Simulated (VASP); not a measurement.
# LaS2 (P4/nmm) in VASP: settings compared, part 2 of 2

VASP 6.6.1. The steps go on from the part before.

### Step 3. Relaxation of cell and atoms, PBEsol

Input file INCAR:

```
SYSTEM = LaS2
PREC = Accurate
ENCUT = 600
EDIFF = 1E-6
ISMEAR = 1
SIGMA = 0.1
LREAL = .FALSE.
LASPH = .TRUE.
NELM = 80
ALGO = Normal
ISIF = 3
LWAVE = .FALSE.
LCHARG = .FALSE.
GGA = PS
IBRION = 2
NSW = 80
EDIFFG = -0.01
```

Input file KPOINTS:

```
Automatic mesh
0
G
  4 4 2
  0 0 0
```

Input file POSCAR:

```
LaS2
1.0
    4.0463400000      0.0000000000      0.0000000000
    0.0000000000      4.0463400000      0.0000000000
    0.0000000000      0.0000000000      8.3176800000
La S
2 4
Direct
    0.0000000000      0.5000000000      0.7242300000
    0.5000000000      0.0000000000      0.2757700000
    0.0000000000      0.5000000000      0.3639700000
    0.5000000000      0.0000000000      0.6360300000
    0.0000000000      0.0000000000      0.0000000000
    0.5000000000      0.5000000000      0.0000000000
```

Potentials or basis: VASP PAW PBE potentials, release 64 (La, S).

On the command line:

```sh
> cat potpaw_PBE.64/La/POTCAR potpaw_PBE.64/S/POTCAR > POTCAR
> mpirun -np 1 vasp_std > vasp.out
```

OUTCAR:

```text
SYSTEM = LaS2
   PREC = Accurate
   ENCUT = 600
   EDIFF = 1E-6
   ISMEAR = 1
   LREAL = .FALSE.
   LASPH = .TRUE.
   NELM = 80
   ISIF = 3
   GGA = PS
   IBRION = 2
   NSW = 80
   EDIFFG = -0.01

 ion  position               nearest neighbor table
   1  0.000  0.500  0.724-   4 2.95   4 2.95   4 2.95   4 2.95   3 3.00   5 3.06   6 3.06   6 3.06
                             5 3.06
   2  0.500  0.000  0.276-   3 2.95   3 2.95   3 2.95   3 2.95   4 3.00   6 3.06   6 3.06   5 3.06
                             5 3.06
   3  0.000  0.500  0.364-   2 2.95   2 2.95   2 2.95   2 2.95   1 3.00
   4  0.500  0.000  0.636-   1 2.95   1 2.95   1 2.95   1 2.95   2 3.00
   5  0.000  0.000  0.000-   1 3.06   2 3.06   1 3.06   2 3.06
   6  0.500  0.500  0.000-   1 3.06   2 3.06   2 3.06   1 3.06

  LATTYP: Found a simple tetragonal cell.
 ALAT       =     4.0463400000
 C/A-ratio  =     2.0556058067

  Lattice vectors:

 A1 = (   4.0463400000,   0.0000000000,   0.0000000000)
 A2 = (   0.0000000000,   4.0463400000,   0.0000000000)
 A3 = (   0.0000000000,   0.0000000000,   8.3176800000)

Analysis of symmetry for initial positions (statically):
=====================================================================
 Subroutine PRICEL returns:
 Original cell was already a primitive cell.

 Routine SETGRP: Setting up the symmetry group for a
 simple tetragonal supercell.

 Subroutine GETGRP returns: Found 16 space group operations
 (whereof  8 operations were pure point group operations)
 out of a pool of 16 trial point group operations.

The static configuration has the point symmetry D_2d.
 The point group associated with its full space group is D_4h.

Analysis of symmetry for dynamics (positions and initial velocities):
=====================================================================
 Subroutine PRICEL returns:
 Original cell was already a primitive cell.

 Routine SETGRP: Setting up the symmetry group for a
 simple tetragonal supercell.

 Subroutine GETGRP returns: Found 16 space group operations
[... 107 lines left out ...]
   POTIM  = 0.5000    time-step for ionic-motion
   TEBEG  =    0.0;   TEEND  =   0.0 temperature during run
   PSTRESS=    0.0 pullay stress
   NELECT =      46.0000    total number of electrons
   NUPDOWN=      -1.0000    fix difference up-down
   EMIN   =  10.00;   EMAX   =-10.00  energy-range for DOS
   EFERMI =   0.00;   METHOD = LEGACY
   ISMEAR =     1;   SIGMA  =   0.10  broadening in eV -4-tet -1-fermi 0-gaus
   EFERMI_NEDOS =   21; number of points for ismear=-14 and -15
   IALGO  =     38    algorithm
   IMIX   =      4    mixing-type and parameters
     AMIX     =   0.40;   BMIX     =  1.00
     AMIX_MAG =   1.60;   BMIX_MAG =  1.00
  volume/ion in A,a.u.               =      22.70       153.17
  Fermi-wavevector in a.u.,A,eV,Ry     =   1.140123  2.154520 17.685954  1.299881
  Thomas-Fermi vector in A             =   2.276826
   LORBIT       =      0    0 simple, 1 ext, 2 COOP (PROOUT), +10 PAW based schemes
   GGA     = PS    functional components
   LHFCALC =     F    Hartree Fock is set to
   AEXX    =    0.0000 exact exchange contribution
   IVDW    =     0    specifies the selected vdW correction
   LEPSILON=     F    determine dielectric tensor
   LRPA    =     F    only Hartree local field effects (RPA)
 conjugate gradient relaxation of ions
 non-spin polarized calculation
 Methfessel and Paxton  Order N= 1 SIGMA  =   0.10
  energy-cutoff  :      600.00
  volume of cell :      136.18
 maximum number of plane-waves:      4573
   NGX = 17   NGY = 17   NGZ = 33

--------------------------------------- Ionic step        1  -------------------------------------------

 number of electron      45.9999991 magnetization

 Free energy of the ion-electron system (eV)
  ---------------------------------------------------
  ext. energy  EPLUGINS =         0.00000000
  ---------------------------------------------------
  free energy    TOTEN  =       -39.19974272 eV

  energy without entropy =      -39.20063523  energy(sigma->0) =      -39.20004023

------------------------ aborting loop because EDIFF is reached ----------------------------------------

  FORCE on cell =-STRESS in cart. coord.  units (eV):
  Direction    XX          YY          ZZ          XY          YZ          ZX
  --------------------------------------------------------------------------------------
  -------------------------------------------------------------------------------------
  Total       -3.1891839     -3.1891839     -2.5449245      0.0000000      0.0000000      0.0000000
  in kB      -37.5200316    -37.5200316    -29.9404648      0.0000000      0.0000000      0.0000000
  external PRESSURE =     -34.9935094 kB  Pullay stress =       0.0000000 kB
[... 267 lines left out ...]
--------------------------------------- Ionic step        8  -------------------------------------------

 number of electron      46.0000002 magnetization

 Free energy of the ion-electron system (eV)
  ---------------------------------------------------
  ext. energy  EPLUGINS =         0.00000000
  ---------------------------------------------------
  free energy    TOTEN  =       -39.26582893 eV

  energy without entropy =      -39.26715966  energy(sigma->0) =      -39.26627251

 E-fermi :   7.3944     XC(G=0): -10.5094

 val. band max:        7.3123958224   @ k =   0.2500   0.0000   0.5000
 cond. band min:       7.5702620932   @ k =   0.0000   0.0000   0.0000
 fundamental gap:      0.2578662708
 Fermi energy:         7.3944268484

 k-point     1 :       0.0000    0.0000    0.0000
  band No.  band energies     occupation
      1     -24.4688      2.00000
      2     -24.4504      2.00000
      3      -9.0945      2.00000
      4      -8.2625      2.00000
      5      -8.1263      2.00000
      6      -8.1263      2.00000
[... 382 lines left out ...]
  FREE ENERGIE OF THE ION-ELECTRON SYSTEM (eV)
  ---------------------------------------------------
  free  energy   TOTEN  =       -39.2658289343 eV

  energy  without entropy=      -39.2671596587  energy(sigma->0) =      -39.26627251

 reached required accuracy - stopping structural energy minimisation
```

It took 4.7 min on 1 thread of Intel Xeon 6975P-C, shared host; peak memory 0.3 GiB.

What came out:

| Quantity | Value |
| --- | --- |
| Free energy | -39.2658 eV |
| Relaxed volume | 21.74 Å³/atom |
| Relaxed cell | a = 3.981 Å, b = 3.981 Å, c = 8.231 Å, α = 90.00°, β = 90.00°, γ = 90.00° |
| Space group after relaxing (to 0.05 Å) | P4/nmm (No. 129) |
| Energy gained by relaxing | 11.0 meV/atom |
| Ionic steps | 8 |
| Pressure after relaxing | 0.0 GPa |
| Largest force after relaxing | 0.005 eV/Å |
| Band gap on the k mesh | zero (band 23 reaches 9.34 eV, above the bottom of band 24 at 5.74 eV) |

Forces in eV/Å, atoms in the order of the input:
```
La   0.000  0.000 -0.005
La   0.000  0.000  0.005
S    0.000  0.000  0.005
S    0.000  0.000 -0.005
S    0.000  0.000  0.000
S    0.000  0.000  0.000
```

The path:
```
step  energy change (eV)  largest force (eV/Å)  pressure (GPa)  volume (Å³)
   1              0.0000                0.0199           -3.50       136.18
   2             -0.0334                0.0486            2.77       126.64
   3             -0.0657                0.0344           -0.01       130.45
   4             -0.0657                0.0348            0.07       130.34
   5             -0.0659                0.0272           -0.03       130.49
   6             -0.0659                0.0214           -0.11       130.61
   7             -0.0661                0.0140           -0.06       130.54
   8             -0.0661                0.0051            0.00       130.45
```

Final structure:
```
La S
1.0
     3.98102    0.00000    0.00000
     0.00000    3.98102    0.00000
     0.00000    0.00000    8.23126
La S
2 4
Direct
  0.00000 0.50000 0.72459
  0.50000 0.00000 0.27541
  0.00000 0.50000 0.36480
  0.50000 0.00000 0.63520
  0.00000 0.00000 0.00000
  0.50000 0.50000 0.00000
```

Levels at points of the mesh, in eV from the Fermi level:
| k point | band 20 | band 21 | band 22 | band 23 | band 24 | band 25 |
| --- | --- | --- | --- | --- | --- | --- |
| (0.00, 0.00, 0.00) | -1.20 | -1.20 | -0.38 | 0.18 | 1.00 | 1.00 |
| (0.50, 0.00, 0.00) | -2.31 | -2.16 | -2.16 | -1.65 | -1.65 | 2.63 |
| (0.50, 0.50, 0.00) | -2.42 | -1.39 | -1.39 | 1.94 | 1.94 | 2.54 |
| (0.00, 0.00, 0.50) | -1.53 | -1.13 | -1.13 | 0.79 | 1.01 | 1.01 |
| (0.50, 0.00, 0.50) | -2.24 | -2.14 | -2.14 | -1.16 | -1.16 | 2.66 |
| (0.50, 0.50, 0.50) | -1.90 | -1.40 | -1.40 | 1.94 | 1.94 | 2.66 |

Caveat: the k points lie up to 0.39 Å⁻¹ apart in the final cell; the PAW data sets were made with another functional, which shifts forces and pressure a little; spin-orbit coupling is left out, which moves the levels of the heavy elements.

### Step 4. Relaxation of cell and atoms, LDA

Input file INCAR:

```
PREC = Accurate ; ENCUT = 600
EDIFF = 1E-6 ; ISMEAR = 1
SIGMA = 0.1 ; LREAL = False
LASPH = True ; NELM = 60
ALGO = Normal ; ISIF = 3
LWAVE = False ; LCHARG = False
GGA = CA ; IBRION = 2
NSW = 80 ; EDIFFG = -0.01
```

Input file KPOINTS:

```
Automatic mesh
0
Gamma
  4 4 2
```

POSCAR is that of step 3.

Potentials or basis: VASP PAW LDA potentials, release 64 (La, S).

On the command line:

```sh
> cat potpaw_LDA.64/La/POTCAR potpaw_LDA.64/S/POTCAR > POTCAR
> mpirun -np 1 vasp_std > vasp.out
```

OUTCAR:

```text
PREC = Accurate
   ENCUT = 600
   EDIFF = 1E-6
   ISMEAR = 1
   LREAL = False
   LASPH = True
   NELM = 60
   ISIF = 3
   GGA = CA
   IBRION = 2
   NSW = 80
   EDIFFG = -0.01

 ion  position               nearest neighbor table
   1  0.000  0.500  0.724-   4 2.95   4 2.95   4 2.95   4 2.95   3 3.00   5 3.06   6 3.06   6 3.06
                             5 3.06
   2  0.500  0.000  0.276-   3 2.95   3 2.95   3 2.95   3 2.95   4 3.00   6 3.06   6 3.06   5 3.06
                             5 3.06
   3  0.000  0.500  0.364-   2 2.95   2 2.95   2 2.95   2 2.95   1 3.00
   4  0.500  0.000  0.636-   1 2.95   1 2.95   1 2.95   1 2.95   2 3.00
   5  0.000  0.000  0.000-   1 3.06   2 3.06   1 3.06   2 3.06
   6  0.500  0.500  0.000-   1 3.06   2 3.06   2 3.06   1 3.06

  LATTYP: Found a simple tetragonal cell.
 ALAT       =     4.0463400000
 C/A-ratio  =     2.0556058067

[... 293 lines left out ...]

  energy  without entropy=      -41.1414799040  energy(sigma->0) =      -41.14048682

[... ionic steps 4 to 8 ...]

--------------------------------------- Ionic step        9  -------------------------------------------

 number of electron      46.0000007 magnetization

------------------------ aborting loop because EDIFF is reached ----------------------------------------
[... 75 lines left out ...]
--------------------------------------- Ionic step       11  -------------------------------------------

 number of electron      46.0000007 magnetization

 Free energy of the ion-electron system (eV)
  ---------------------------------------------------
  ext. energy  EPLUGINS =         0.00000000
  ---------------------------------------------------
  free energy    TOTEN  =       -41.14023532 eV

  energy without entropy =      -41.14179133  energy(sigma->0) =      -41.14075399

 E-fermi :   7.5823     XC(G=0): -10.7089

 val. band max:        7.4994988288   @ k =   0.2500   0.0000   0.5000
 cond. band min:       7.6849784527   @ k =   0.0000   0.0000   0.0000
 fundamental gap:      0.1854796239
 Fermi energy:         7.5822673256

 k-point     1 :       0.0000    0.0000    0.0000
  band No.  band energies     occupation
      1     -24.1190      2.00000
      2     -24.0976      2.00000
      3      -8.9099      2.00000
      4      -7.9766      2.00000
      5      -7.8268      2.00000
      6      -7.8268      2.00000
[... 382 lines left out ...]
  FREE ENERGIE OF THE ION-ELECTRON SYSTEM (eV)
  ---------------------------------------------------
  free  energy   TOTEN  =       -41.1402353223 eV

  energy  without entropy=      -41.1417913327  energy(sigma->0) =      -41.14075399

 reached required accuracy - stopping structural energy minimisation
```

OSZICAR:

```text
N       E                     dE             d eps       ncg     rms          rms(c)
DAV:   1     0.483891401199E+03    0.48389E+03   -0.19273E+04   648   0.256E+03
DAV:   2     0.741195210897E+02   -0.40977E+03   -0.40031E+03   920   0.385E+02
DAV:   3    -0.254933824415E+02   -0.99613E+02   -0.97499E+02  1030   0.199E+02
[... 78 lines left out ...]
DAV:   1    -0.411404654964E+02   -0.24312E-03   -0.12396E-02  1061   0.126E+00    0.115E-01
DAV:   2    -0.411402917951E+02    0.17370E-03   -0.73652E-04  1084   0.240E-01    0.373E-02
DAV:   3    -0.411402398292E+02    0.51966E-04   -0.11767E-04  1128   0.107E-01    0.164E-02
DAV:   4    -0.411402354994E+02    0.43297E-05   -0.19982E-05  1184   0.302E-02    0.104E-02
DAV:   5    -0.411402353223E+02    0.17719E-06   -0.11770E-06   458   0.111E-02
  11 F= -.41140235E+02 E0= -.41140754E+02  d E =-.135785E-04
```

Run time: 4.4 min. Hardware: 1 thread of Intel Xeon 6975P-C, shared host; peak memory 0.25 GiB.

What came out:

```
Free energy                            : -41.1402 eV
Relaxed volume                         : 21.27 Å³/atom
Relaxed cell                           : a = 3.954 Å, b = 3.954 Å, c = 8.162 Å, α = 90.00°, β = 90.00°, γ = 90.00°
Space group after relaxing (to 0.05 Å) : P4/nmm (No. 129)
Energy gained by relaxing              : 24.9 meV/atom
Ionic steps                            : 11
Pressure after relaxing                : 0.1 GPa
Largest force after relaxing           : 0.003 eV/Å
Band gap on the k mesh                 : zero (band 23 reaches 9.53 eV, above the bottom of band 24 at 5.92 eV)
```

Forces in eV/Å, atoms in the order of the input:
```
La   0.000  0.000 -0.002
La   0.000  0.000  0.002
S    0.000  0.000  0.003
S    0.000  0.000 -0.003
S    0.000  0.000  0.000
S    0.000  0.000  0.000
```

Step by step:
| step | energy change (eV) | largest force (eV/Å) | pressure (GPa) | volume (Å³) |
| --- | --- | --- | --- | --- |
| 1 | 0.0000 | 0.0158 | -5.29 | 136.18 |
| 2 | -0.0683 | 0.0588 | 4.65 | 121.93 |
| 3 | -0.1493 | 0.0362 | -0.01 | 127.70 |
| 4 | -0.1492 | 0.0368 | 0.10 | 127.54 |
| 5 | -0.1494 | 0.0250 | -0.04 | 127.77 |
| 6 | -0.1494 | 0.0234 | -0.08 | 127.81 |
| 7 | -0.1494 | 0.0237 | -0.09 | 127.79 |
| 8 | -0.1494 | 0.0255 | -0.09 | 127.78 |
| 9 | -0.1495 | 0.0114 | -0.05 | 127.75 |
| 10 | -0.1495 | 0.0139 | -0.05 | 127.73 |
| 11 | -0.1495 | 0.0032 | 0.05 | 127.61 |

Final structure:
```xyz
6
Lattice="3.9542 0.0000 0.0000 0.0000 3.9542 0.0000 0.0000 0.0000 8.1615" Properties=species:S:1:pos:R:3 pbc="T T T"
La    0.0000    1.9771    5.9129
La    1.9771    0.0000    2.2486
S     0.0000    1.9771    2.9768
S     1.9771    0.0000    5.1847
S     0.0000    0.0000    0.0000
S     1.9771    1.9771    0.0000
```

Caveat: the k points lie up to 0.40 Å⁻¹ apart in the final cell; spin-orbit coupling is left out, which moves the levels of the heavy elements.

### Step 5. The runs side by side

```tsv
level	potentials or basis	gap on the mesh (eV)	pressure (GPa)	relaxed volume (Å³/atom)
BLYP+D3(BJ)	VASP PAW PBE potentials, release 64 (La, S)	none	0.0	22.29
PBEsol	VASP PAW PBE potentials, release 64 (La, S)	none	0.0	21.74
LDA	VASP PAW LDA potentials, release 64 (La, S)	none	0.1	21.27
```

Alike in all rows: task relaxation of cell and atoms; no spin polarisation; cell relaxed; k mesh 4 × 4 × 2; cutoff (eV) 600; smearing methfessel-paxton 0.1 eV.

Caveats: all runs use coarse meshes; spin-orbit coupling is left out, which moves the levels of the heavy elements; the PAW data sets were made with another functional, which shifts forces and pressure a little (some runs); pairwise dispersion overbinds metals, which lowers pressure and volume (some runs).

Absolute energies hang on the potentials; compare differences alone.
